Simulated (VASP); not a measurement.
# Si (P6_3/mmc) in VASP: a series of runs, part 2 of 2

VASP 6.6.1. The steps go on from the part before.

## (5) Single point, r2SCAN

This run uses another cell than the first one, of 19.97 Å³/atom, 1.095 times its volume.

The input, POSCAR:

```
Si
1.0
    3.8195122907      0.0000000000      0.0000000000
   -1.9097561454      3.3077946738      0.0000000000
    0.0000000000      0.0000000000      6.3213044081
Si
4
Direct
    0.3333333333      0.6666666667      0.0630908785
    0.6666666667      0.3333333333      0.5630908785
    0.3333333333      0.6666666667      0.4369091215
    0.6666666667      0.3333333333      0.9369091215
```

The input, INCAR.step1:

```
ALGO = Normal ; EDIFF = 1E-4
ENCUT = 520 ; GGA = PE
ISMEAR = 0 ; LASPH = T
LCHARG = F ; LREAL = F
LWAVE = T ; NBANDS = 16
NELM = 60 ; PREC = Accurate
SIGMA = 0.02
```

The input, INCAR.step2:

```
ALGO = Normal ; EDIFF = 1E-6
ENCUT = 520 ; ISIF = 2
ISMEAR = 0 ; ISTART = 1
LASPH = T ; LCHARG = F
LMIXTAU = T ; LREAL = F
LWAVE = F ; METAGGA = R2SCAN
NBANDS = 16 ; NELM = 60
PREC = Accurate ; SIGMA = 0.02
```

The input, KPOINTS:

```
k-points
0
Gamma
  12 12 6
```

Potentials or basis: VASP PAW PBE potentials, release 64 (Si).

On the command line:

```sh
$ cat potpaw_PBE.64/Si/POTCAR > POTCAR
$ cp INCAR.step1 INCAR
$ mpirun -np 1 vasp_std > vasp.out
$ cp INCAR.step2 INCAR
$ mpirun -np 1 vasp_std > vasp.out
```

OUTCAR:

```text
EDIFF = 1E-6
   ENCUT = 520
   ISIF = 2
   ISMEAR = 0
   ISTART = 1
   LASPH = T
   LREAL = F
   METAGGA = R2SCAN
   NELM = 60
   PREC = Accurate

 ion  position               nearest neighbor table
   1  0.333  0.667  0.063-   4 2.35   4 2.35   4 2.35   3 2.36
   2  0.667  0.333  0.563-   3 2.35   3 2.35   3 2.35   4 2.36
   3  0.333  0.667  0.437-   2 2.35   2 2.35   2 2.35   1 2.36
   4  0.667  0.333  0.937-   1 2.35   1 2.35   1 2.35   2 2.36

  LATTYP: Found a hexagonal cell.
 ALAT       =     3.8195122907
 C/A-ratio  =     1.6550030284

  Lattice vectors:

 A1 = (   3.8195122907,   0.0000000000,   0.0000000000)
 A2 = (  -1.9097561454,   3.3077946738,   0.0000000000)
 A3 = (   0.0000000000,   0.0000000000,   6.3213044081)

Analysis of symmetry for initial positions (statically):
=====================================================================
 Subroutine PRICEL returns:
 Original cell was already a primitive cell.

 Routine SETGRP: Setting up the symmetry group for a
 hexagonal supercell.

 Subroutine GETGRP returns: Found 24 space group operations
 (whereof 12 operations were pure point group operations)
 out of a pool of 24 trial point group operations.

The static configuration has the point symmetry D_3d.
 The point group associated with its full space group is D_6h.

Analysis of symmetry for dynamics (positions and initial velocities):
=====================================================================
 Subroutine PRICEL returns:
 Original cell was already a primitive cell.

 Routine SETGRP: Setting up the symmetry group for a
 hexagonal supercell.

 Subroutine GETGRP returns: Found 24 space group operations
 (whereof 12 operations were pure point group operations)
 out of a pool of 24 trial point group operations.

The dynamic configuration has the point symmetry D_3d.
 The point group associated with its full space group is D_6h.

 Subroutine INISYM returns: Found 24 space group operations
 (whereof 12 operations are pure point group operations),
 and found     1 'primitive' translations

----------------------------------------------------------------------------------------

                                     Primitive cell

  volume of cell :      79.8644

  direct lattice vectors                    reciprocal lattice vectors
     3.819512291  0.000000000  0.000000000     0.261813531  0.151158113  0.000000000
    -1.909756145  3.307794674  0.000000000     0.000000000  0.302316225  0.000000000
     0.000000000  0.000000000  6.321304408     0.000000000  0.000000000  0.158195198

  length of vectors
     3.819512291  3.819512291  6.321304408     0.302316225  0.302316225  0.158195198

  position of ions in fractional coordinates (direct lattice)
     0.333333333  0.666666667  0.063090878
     0.666666667  0.333333333  0.563090878
     0.333333333  0.666666667  0.436909122
     0.666666667  0.333333333  0.936909122

  ion indices of the primitive-cell ions
   primitive index   ion index
                 1           1
                 2           2
                 3           3
                 4           4

----------------------------------------------------------------------------------------

 KPOINTS: k-points

Automatic generation of k-mesh.
 Grid dimensions read from file:
 generate k-points for:   12   12    6

 Generating k-lattice:

  Cartesian coordinates                     Fractional coordinates (reciprocal lattice)
     0.021817794  0.012596509  0.000000000     0.083333333  0.000000000  0.000000000
     0.000000000  0.025193019  0.000000000     0.000000000  0.083333333  0.000000000
     0.000000000  0.000000000  0.026365866     0.000000000  0.000000000  0.166666667

  Length of vectors
     0.025193019  0.025193019  0.026365866

  Shift w.r.t. Gamma in fractional coordinates (k-lattice)
     0.000000000  0.000000000  0.000000000

 Subroutine IBZKPT returns following result:
 ===========================================

 Found     76 irreducible k-points:

 Following reciprocal coordinates:
            Coordinates               Weight
  0.000000  0.000000  0.000000      1.000000
  0.083333  0.000000  0.000000      6.000000
  0.166667 -0.000000  0.000000      6.000000
  0.250000 -0.000000  0.000000      6.000000
  0.333333 -0.000000  0.000000      6.000000
  0.416667 -0.000000  0.000000      6.000000
[... 16 lines left out ...]
  0.250000 -0.000000  0.166667     12.000000
  0.333333 -0.000000  0.166667     12.000000
 [... further k-points ...]
   k-points           NKPTS =     76   k-points in BZ     NKDIM =     76   number of bands    NBANDS=     16
   number of dos      NEDOS =    301   number of ions     NIONS =      4
   total plane-waves  NPLWV =  37632
   dimension x,y,z NGX =    28 NGY =   28 NGZ =   48
   dimension x,y,z NGXF=    56 NGYF=   56 NGZF=   96
   ions per type =               4
   NGX,Y,Z   is equivalent  to a cutoff of  12.19, 12.19, 12.62 a.u.
   NGXF,Y,Z  is equivalent  to a cutoff of  24.37, 24.37, 25.25 a.u.
 SYSTEM =  unknown system
   PREC   = accura    normal or accurate (medium, high low for compatibility)
   ISTART =      1    job   : 0-new  1-cont  2-samecut
   ICHARG =      0    charge: 1-file 2-atom 10-const
   ISPIN  =      1    spin polarized calculation?
   LNONCOLLINEAR =      F non collinear calculations
   LSORBIT =      F    spin-orbit coupling
   LASPH  =      T    aspherical Exc in radial PAW
   ENCUT  =  520.0 eV  38.22 Ry    6.18 a.u.   7.10  7.10 11.75*2*pi/ulx,y,z
   NELM   =     60;   NELMIN=  2; NELMDL=  0     # of ELM steps
   EDIFF  = 0.1E-05   stopping-criterion for ELM
   LREAL  =      F    real-space projection
   EDIFFG = 0.1E-04   stopping-criterion for IOM
   NSW    =      0    number of steps for IOM
   IBRION =     -1    ionic relax: 0-MD 1-quasi-New 2-CG
   NFREE  =      0    steps in history (QN), initial steepest desc. (CG)
   ISIF   =      2    stress and relaxation
   ISYM   =      2    0-nonsym 1-usesym 2-fastsym
   POTIM  = 0.5000    time-step for ionic-motion
   TEBEG  =    0.0;   TEEND  =   0.0 temperature during run
   PSTRESS=    0.0 pullay stress
   NELECT =      16.0000    total number of electrons
   NUPDOWN=      -1.0000    fix difference up-down
   EMIN   =  10.00;   EMAX   =-10.00  energy-range for DOS
   EFERMI =   0.00;   METHOD = LEGACY
   ISMEAR =     0;   SIGMA  =   0.02  broadening in eV -4-tet -1-fermi 0-gaus
   EFERMI_NEDOS =   21; number of points for ismear=-14 and -15
   IALGO  =     38    algorithm
   IMIX   =      4    mixing-type and parameters
     AMIX     =   0.40;   BMIX     =  1.00
     AMIX_MAG =   1.60;   BMIX_MAG =  1.00
  volume/ion in A,a.u.               =      19.97       134.74
  Fermi-wavevector in a.u.,A,eV,Ry     =   0.957923  1.810211 12.484921  0.917616
  Thomas-Fermi vector in A             =   2.086984
   LORBIT       =      0    0 simple, 1 ext, 2 COOP (PROOUT), +10 PAW based schemes
   METAGGA = R2SCAN    functional components
   LHFCALC =     F    Hartree Fock is set to
   AEXX    =    0.0000 exact exchange contribution
   IVDW    =     0    specifies the selected vdW correction
   LEPSILON=     F    determine dielectric tensor
   LRPA    =     F    only Hartree local field effects (RPA)
 non-spin polarized calculation
 Gauss-broadening in eV      SIGMA  =   0.02
  energy-cutoff  :      520.00
  volume of cell :       79.86
 maximum number of plane-waves:      2175
   NGX = 15   NGY = 15   NGZ = 23

 number of electron      15.9999999 magnetization

 Free energy of the ion-electron system (eV)
  ---------------------------------------------------
  ext. energy  EPLUGINS =         0.00000000
  ---------------------------------------------------
  free energy    TOTEN  =       -35.04735136 eV

  energy without entropy =      -35.04735136  energy(sigma->0) =      -35.04735136

 E-fermi :   6.1330     XC(G=0):  -9.8622

 val. band max:        6.0423482010   @ k =   0.0000   0.0000   0.0000
 cond. band min:       6.6447102059   @ k =   0.5000  -0.0000   0.0000
 fundamental gap:      0.6023620049
 Fermi energy:         6.1329911288

 k-point     1 :       0.0000    0.0000    0.0000
  band No.  band energies     occupation
      1      -6.7939      2.00000
      2      -4.3782      2.00000
      3      -1.5343      2.00000
      4       4.4237      2.00000
      5       4.4237      2.00000
      6       5.6546      2.00000
[... 8 lines left out ...]
     15      10.5006      0.00000
     16      12.3088      0.00000
[... 420 lines left out ...]
  band No.  band energies     occupation
      1      -5.3868      2.00000
      2      -3.4174      2.00000
      3      -1.3010      2.00000
      4       1.1049      2.00000
      5       1.2197      2.00000
      6       3.1607      2.00000
[... 8 lines left out ...]
     15      13.6528      0.00000
     16      13.8136      0.00000

 [... further k-points ...]
[... 5 lines left out ...]
  --------------------------------------------------------------------------------------
  -------------------------------------------------------------------------------------
  Total        0.3634817      0.3634817      0.3661622     -0.0000000      0.0000000      0.0000000
  in kB        7.2918868      7.2918868      7.3456623     -0.0000000      0.0000000      0.0000000
  external PRESSURE =       7.3098120 kB  Pullay stress =       0.0000000 kB

 VOLUME and BASIS-vectors are now :
 -----------------------------------------------------------------------------
  energy-cutoff  :      520.00
  volume of cell :       79.86
      direct lattice vectors                 reciprocal lattice vectors
     3.819512291  0.000000000  0.000000000     0.261813531  0.151158113  0.000000000
    -1.909756145  3.307794674  0.000000000     0.000000000  0.302316225  0.000000000
     0.000000000  0.000000000  6.321304408     0.000000000  0.000000000  0.158195198

 POSITION                                       TOTAL-FORCE (eV/Angst)
 -----------------------------------------------------------------------------------
     -0.00000      2.20520      0.39882         0.000000     -0.000000      0.000442
      1.90976      1.10260      3.55947        -0.000000      0.000000      0.000442
     -0.00000      2.20520      2.76184         0.000000     -0.000000     -0.000442
      1.90976      1.10260      5.92249        -0.000000      0.000000     -0.000442
 -----------------------------------------------------------------------------------
    total drift:                                0.000000     -0.000000      0.000000

  FREE ENERGIE OF THE ION-ELECTRON SYSTEM (eV)
  ---------------------------------------------------
  free  energy   TOTEN  =       -35.0473513624 eV

  energy  without entropy=      -35.0473513624  energy(sigma->0) =      -35.04735136
```

Wall time 2.3 min (1 thread of Intel Xeon Platinum 8488C (Sapphire Rapids), shared host); peak memory 0.22 GiB.

What came out:

```
Free energy            : -35.0474 eV
Pressure               : 0.7 GPa
Band gap on the k mesh : 0.60 eV, indirect (least direct gap 1.41 eV)
```

Caveat: the PAW data sets were made with another functional, which shifts forces and pressure a little.

## (6) Overview

```csv
cell,gap on the mesh (eV),pressure (GPa)
"a = 3.703, b = 3.703, c = 6.143 Å, angles 90.0, 90.0, 120.0°, 4 atoms",0.39,11.7
"a = 3.782, b = 3.782, c = 6.268 Å, angles 90.0, 90.0, 120.0°, 4 atoms",0.54,3.8
"a = 3.820, b = 3.820, c = 6.321 Å, angles 90.0, 90.0, 120.0°, 4 atoms",0.60,0.7
```

Alike in all rows: task single point; level r2SCAN; potentials or basis VASP PAW PBE potentials, release 64 (Si); no spin polarisation; k mesh 12 × 12 × 6; cutoff (eV) 520; smearing gaussian 0.02 eV.

Caveats: the PAW data sets were made with another functional, which shifts forces and pressure a little.

Absolute energies hang on the potentials; compare differences alone.
